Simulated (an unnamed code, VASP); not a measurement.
# Ba2H3NO6: VASP beside the unnamed code

Wanted: the spread between two codes on one cell, functional and k mesh.

Main program and level: unnamed code; plane waves, with VASP 6.6.1 beside it; single point at PBE.

**1. The starting structure**

The structure is hexagonal, space group P-62m (No. 189). Conventional cell: a = 7.072 Å, b = 7.072 Å, c = 3.840 Å, α = 90.00°, β = 90.00°, γ = 120.00°. Nearest to Ba lie 9 O at 2.82 to 3.05 Å and 6 H at 3.10 Å. O has 1 H at 0.98 Å and 4 Ba at 2.82 Å nearest. Nearest to O lie 1 N at 1.27 Å and 4 H at 2.72 Å and 2 Ba at 3.05 Å. Nearest to N lie 3 O at 1.27 Å. H has 5 O at 0.98 to 2.72 Å and 2 N at 2.93 Å and 4 Ba at 3.10 Å nearest. Farther neighbours and most contacts between anions are not listed.

**2. VASP: single point, PBE**

With cell and atoms fixed, the geometry can't cause a difference; cores, projectors, grids and the points listed under the comparison can.

Lines of VASP's logs that name or quote its potential files are left out.

File INCAR:

```
SYSTEM = Ba2H3NO6
PREC = Normal
ENCUT = 400
EDIFF = 1E-05
NELM = 120
ISMEAR = 0
SIGMA = 0.05
LREAL = Auto
ALGO = Fast
GGA = PE
NBANDS = 88
LORBIT = 11
LWAVE = .FALSE.
LCHARG = .FALSE.
NCORE = 4
```

File POSCAR:

```
Ba2H3NO6
1.0
    7.0720693552      0.0000000000      0.0000000000
   -3.5360346776      6.1245917190      0.0000000000
    0.0000000000      0.0000000000      7.6799165504
Ba O N H
4 12 2 6
Direct
    0.6666666667      0.3333333333      0.0000000000
    0.6666666667      0.3333333333      0.5000000000
    0.3333333333      0.6666666667      0.0000000000
    0.3333333333      0.6666666667      0.5000000000
    0.0000000000      0.4518617440      0.2500000000
    0.0000000000      0.4518617440      0.7500000000
    0.5481382560      0.5481382560      0.2500000000
    0.5481382560      0.5481382560      0.7500000000
    0.4518617440      0.0000000000      0.2500000000
    0.4518617440      0.0000000000      0.7500000000
    0.8205211142      0.0000000000      0.0000000000
    0.8205211142      0.0000000000      0.5000000000
    0.0000000000      0.8205211142      0.0000000000
    0.0000000000      0.8205211142      0.5000000000
    0.1794788858      0.1794788858      0.0000000000
    0.1794788858      0.1794788858      0.5000000000
    0.0000000000      0.0000000000      0.0000000000
    0.0000000000      0.0000000000      0.5000000000
    0.0000000000      0.3137930478      0.2500000000
    0.0000000000      0.3137930478      0.7500000000
    0.6862069522      0.6862069522      0.2500000000
    0.6862069522      0.6862069522      0.7500000000
    0.3137930478      0.0000000000      0.2500000000
    0.3137930478      0.0000000000      0.7500000000
```

File KPOINTS:

```
Automatic mesh
0
Gamma
2 2 2
0 0 0
```

Potentials, in the order of the species: Ba_sv, O, N and H (PBE family, release 64).

The run is started by

```sh
$ mpirun -np 4 vasp_std
```

Numbers of over 12 decimals in the logs are rounded to 6 here.

The log of the run:

```text
[banner, memory and clock lines left out]
running    4 mpi-ranks, on    1 nodes
 distrk:  each k-point on    4 cores,    1 groups
 distr:  one band on    4 cores,    1 groups

 POSCAR found type information on POSCAR BaO N H
 POSCAR found :  4 types and      24 ions
 LDA part: xc-table for (Slater+PW92), standard interpolation
 POSCAR, INCAR and KPOINTS ok, starting setup
 FFT: planning ... GRIDC
 FFT: planning ... GRID_SOFT
 FFT: planning ... GRID
 WAVECAR not read
 entering main loop
       N       E                     dE             d eps       ncg     rms          rms(c)
DAV:   1     0.760660677585E+03    0.76066E+03   -0.55634E+04   704   0.109E+03
DAV:   2    -0.932605492325E+02   -0.85392E+03   -0.81792E+03   920   0.280E+02
DAV:   3    -0.157575349284E+03   -0.64315E+02   -0.63798E+02   888   0.804E+01
DAV:   4    -0.159761485446E+03   -0.21861E+01   -0.21822E+01  1080   0.120E+01
DAV:   5    -0.159805116351E+03   -0.43631E-01   -0.43624E-01   904   0.159E+00    0.267E+01
RMM:   6    -0.141528789550E+03    0.18276E+02   -0.69188E+01   772   0.215E+01    0.108E+01
RMM:   7    -0.141489964971E+03    0.38825E-01   -0.65450E+00   885   0.663E+00    0.719E+00
RMM:   8    -0.141164904376E+03    0.32506E+00   -0.17562E+00   867   0.459E+00    0.163E+00
RMM:   9    -0.141140851431E+03    0.24053E-01   -0.53424E-01   952   0.167E+00    0.687E-01
RMM:  10    -0.141150188798E+03   -0.93374E-02   -0.11834E-01   983   0.863E-01    0.249E-01
RMM:  11    -0.141153260738E+03   -0.30719E-02   -0.35602E-02  1023   0.425E-01    0.171E-01
RMM:  12    -0.141153763307E+03   -0.50257E-03   -0.10324E-02  1053   0.202E-01    0.675E-02
RMM:  13    -0.141154162897E+03   -0.39959E-03   -0.39332E-03  1053   0.113E-01    0.488E-02
RMM:  14    -0.141154263180E+03   -0.10028E-03   -0.16263E-03  1015   0.723E-02    0.213E-02
RMM:  15    -0.141154339701E+03   -0.76520E-04   -0.82205E-04   920   0.397E-02    0.120E-02
RMM:  16    -0.141154371138E+03   -0.31438E-04   -0.29061E-04   808   0.236E-02    0.109E-02
RMM:  17    -0.141154385815E+03   -0.14676E-04   -0.15856E-04   772   0.163E-02    0.756E-03
RMM:  18    -0.141154392978E+03   -0.71632E-05   -0.68832E-05   740   0.108E-02
   1 F= -.14115439E+03 E0= -.14115439E+03  d E =-.134391E-11
```

Parts of OUTCAR (step 2):

```text
ion  position               nearest neighbor table
   1  0.667  0.333  0.000-   5 2.82   6 2.82   9 2.82  10 2.82   7 2.82   8 2.82  11 3.05  13 3.05
                            15 3.05   2 3.84   2 3.84   3 4.08   3 4.08   3 4.08
   2  0.667  0.333  0.500-   5 2.82   6 2.82   9 2.82  10 2.82   7 2.82   8 2.82  12 3.05  14 3.05
                            16 3.05   1 3.84   1 3.84   4 4.08   4 4.08   4 4.08
   3  0.333  0.667  0.000-   9 2.82  10 2.82   5 2.82   6 2.82   7 2.82   8 2.82  13 3.05  11 3.05
                            15 3.05   4 3.84   4 3.84   1 4.08   1 4.08   1 4.08
   4  0.333  0.667  0.500-   9 2.82  10 2.82   5 2.82   6 2.82   7 2.82   8 2.82  14 3.05  12 3.05
                            16 3.05   3 3.84   3 3.84   2 4.08   2 4.08   2 4.08
   5  0.000  0.452  0.250-  19 0.98   2 2.82   1 2.82   4 2.82   3 2.82
   6  0.000  0.452  0.750-  20 0.98   2 2.82   1 2.82   4 2.82   3 2.82
   7  0.548  0.548  0.250-  21 0.98   4 2.82   3 2.82   2 2.82   1 2.82
   8  0.548  0.548  0.750-  22 0.98   4 2.82   3 2.82   2 2.82   1 2.82
   9  0.452  0.000  0.250-  23 0.98   4 2.82   3 2.82   2 2.82   1 2.82
  10  0.452  0.000  0.750-  24 0.98   4 2.82   3 2.82   2 2.82   1 2.82
  11  0.821  0.000  0.000-  17 1.27   1 3.05   3 3.05
  12  0.821  0.000  0.500-  18 1.27   2 3.05   4 3.05
  13  0.000  0.821  0.000-  17 1.27   3 3.05   1 3.05
  14  0.000  0.821  0.500-  18 1.27   4 3.05   2 3.05
  15  0.179  0.179  0.000-  17 1.27   1 3.05   3 3.05
  16  0.179  0.179  0.500-  18 1.27   2 3.05   4 3.05
  17  0.000  0.000  0.000-  11 1.27  13 1.27  15 1.27
  18  0.000  0.000  0.500-  12 1.27  14 1.27  16 1.27
  19  0.000  0.314  0.250-   5 0.98
  20  0.000  0.314  0.750-   6 0.98
  21  0.686  0.686  0.250-   7 0.98
  22  0.686  0.686  0.750-   8 0.98
  23  0.314  0.000  0.250-   9 0.98
  24  0.314  0.000  0.750-  10 0.98

  LATTYP: Found a hexagonal cell.
 ALAT       =     7.0720693552
 C/A-ratio  =     1.0859504007

 Subroutine GETGRP returns: Found 12 space group operations
 (whereof 12 operations were pure point group operations)

The static configuration has the point symmetry D_3h.

 Found      4 irreducible k-points:

   k-points           NKPTS =      4   k-points in BZ     NKDIM =      4   number of bands    NBANDS=     88

   dimension x,y,z NGX =    36 NGY =   36 NGZ =   40
   dimension x,y,z NGXF=    72 NGYF=   72 NGZF=   80

   ENCUT  =  400.0 eV  29.40 Ry    5.42 a.u.  11.53 11.53 12.52*2*pi/ulx,y,z

   NELECT =     128.0000    total number of electrons

 k-points in reciprocal lattice and weights: Automatic mesh
   0.00000000  0.00000000  0.00000000       0.125
   0.50000000  0.00000000  0.00000000       0.375
   0.00000000  0.00000000  0.50000000       0.125
   0.50000000  0.00000000  0.50000000       0.375

 average (electrostatic) potential at core
       1 -37.0454       2 -37.0454       3 -37.0454       4 -37.0454       5 -73.0689
       6 -73.0689       7 -73.0689       8 -73.0689       9 -73.0689      10 -73.0689
      11 -75.6652      12 -75.6652      13 -75.6652      14 -75.6652      15 -75.6652
      16 -75.6652      17 -74.4193      18 -74.4193      19 -37.7462      20 -37.7462
      21 -37.7459      22 -37.7459      23 -37.7462      24 -37.7462

 E-fermi :   0.0616

 k-point     1 :       0.0000    0.0000    0.0000
  band No.  band energies     occupation
    ...
     60      -0.6111      2.00000
     61      -0.2951      2.00000
     62      -0.2949      2.00000
     63      -0.1779      2.00000
     64      -0.1731      2.00000
     65       2.6782      0.00000
     66       3.1379      0.00000
     67       4.3699      0.00000
     68       4.8057      0.00000
     69       6.4329      0.00000
    ...

 k-point     2 :       0.5000    0.0000    0.0000
  band No.  band energies     occupation
    ...
     60      -0.6531      2.00000
     61      -0.5622      2.00000
     62      -0.4259      2.00000
     63      -0.3758      2.00000
     64      -0.2584      2.00000
     65       2.7703      0.00000
     66       3.0788      0.00000
     67       5.3644      0.00000
     68       5.5169      0.00000
     69       5.7963      0.00000
    ...

 k-point     3 :       0.0000    0.0000    0.5000
  band No.  band energies     occupation
    ...
     60      -0.6223      2.00000
     61      -0.6135      2.00000
     62      -0.6135      2.00000
     63      -0.6133      2.00000
     64      -0.6133      2.00000
     65       2.8519      0.00000
     66       2.8519      0.00000
     67       5.4128      0.00000
     68       5.4128      0.00000
     69       6.1973      0.00000
    ...

  Total       -7.9772534     -7.9772534     -8.6513616      0.0000000      0.0000000      0.0000000
  in kB      -38.4223406    -38.4223406    -41.6691740      0.0000000      0.0000000      0.0000000
  external PRESSURE =     -39.5046184 kB  Pullay stress =       0.0000000 kB

  energy-cutoff  :      400.00
  volume of cell :      332.64
      direct lattice vectors                 reciprocal lattice vectors
     7.072069355  0.000000000  0.000000000     0.141401328  0.081638095  0.000000000
    -3.536034678  6.124591719  0.000000000     0.000000000  0.163276190  0.000000000
     0.000000000  0.000000000  7.679916550     0.000000000  0.000000000  0.130209748

 POSITION                                       TOTAL-FORCE (eV/Angst)
 -----------------------------------------------------------------------------------
      3.53603      2.04153      0.00000         0.000000     -0.000000     -0.000000
      3.53603      2.04153      3.83996         0.000000     -0.000000     -0.000000
     -0.00000      4.08306      0.00000         0.000000     -0.000000     -0.000000
     -0.00000      4.08306      3.83996         0.000000     -0.000000     -0.000000
     -1.59780      2.76747      1.91998        -0.009648      0.016711     -0.000000
     -1.59780      2.76747      5.75994        -0.009648      0.016711     -0.000000
      1.93824      3.35712      1.91998        -0.009648     -0.016711      0.000000
      1.93824      3.35712      5.75994        -0.009648     -0.016711      0.000000
      3.19560      0.00000      1.91998         0.019296     -0.000000     -0.000000
      3.19560      0.00000      5.75994         0.019296     -0.000000     -0.000000
      5.80278      0.00000      0.00000        -0.058613     -0.000000     -0.000000
      5.80278      0.00000      3.83996        -0.058613     -0.000000     -0.000000
     -2.90139      5.02536      0.00000         0.029306     -0.050760      0.000000
     -2.90139      5.02536      3.83996         0.029306     -0.050760      0.000000
      0.63464      1.09923      0.00000         0.029306      0.050760     -0.000000
      0.63464      1.09923      3.83996         0.029306      0.050760     -0.000000
      0.00000      0.00000      0.00000         0.000000     -0.000000     -0.000000
      0.00000      0.00000      3.83996         0.000000     -0.000000     -0.000000
     -1.10958      1.92185      1.91998         0.022694     -0.039307     -0.000000
     -1.10958      1.92185      5.75994         0.022694     -0.039307     -0.000000
      2.42645      4.20274      1.91998         0.022694      0.039307     -0.000000
      2.42645      4.20274      5.75994         0.022694      0.039307     -0.000000
      2.21917      0.00000      1.91998        -0.045388     -0.000000     -0.000000
      2.21917      0.00000      5.75994        -0.045388     -0.000000     -0.000000
 -----------------------------------------------------------------------------------
    total drift:                                0.000369      0.000639     -0.000028

  FREE ENERGIE OF THE ION-ELECTRON SYSTEM (eV)
  ---------------------------------------------------
  free  energy   TOTEN  =      -141.1543929780 eV

  energy  without entropy=     -141.1543929780  energy(sigma->0) =     -141.15439298

 total charge
# of ion       s       p       d       tot
------------------------------------------
    1        2.001   5.636   0.241   7.878
    2        2.001   5.636   0.241   7.878
    3        2.001   5.636   0.241   7.878
    4        2.001   5.636   0.241   7.878
    5        1.585   3.536   0.000   5.120
    6        1.585   3.536   0.000   5.120
    7        1.585   3.536   0.000   5.120
    8        1.585   3.536   0.000   5.120
    9        1.585   3.536   0.000   5.120
   10        1.585   3.536   0.000   5.120
   11        1.612   3.496   0.000   5.108
   12        1.612   3.496   0.000   5.108
   13        1.612   3.496   0.000   5.108
   14        1.612   3.496   0.000   5.108
   15        1.612   3.496   0.000   5.108
   16        1.612   3.496   0.000   5.108
   17        1.224   2.547   0.000   3.771
   18        1.224   2.547   0.000   3.771
   19        0.630   0.115   0.000   0.745
   20        0.630   0.115   0.000   0.745
   21        0.630   0.115   0.000   0.745
   22        0.630   0.115   0.000   0.745
   23        0.630   0.115   0.000   0.745
   24        0.630   0.115   0.000   0.745
--------------------------------------------------
tot         33.412  70.520   0.964 104.896

[... 1 further part left out ...]
```

Harder data sets than Ba_sv exist (the GW ones), and pressures, volumes and forces can shift noticeably with them.

[end of part 1 of 2]

[Lines on the potential files, build, host, timing and source positions are cut from VASP's logs without a mark.]

[Logs are printed without paths, hosts, clocks, repeated set-up lines and the standing remarks that a program may print on its own settings, such as how far it seeks lower states.]

[Hosts, paths, dates, database ids (printed as entryN), source tags and the programs' standing remarks are cut or masked in the printed files.]
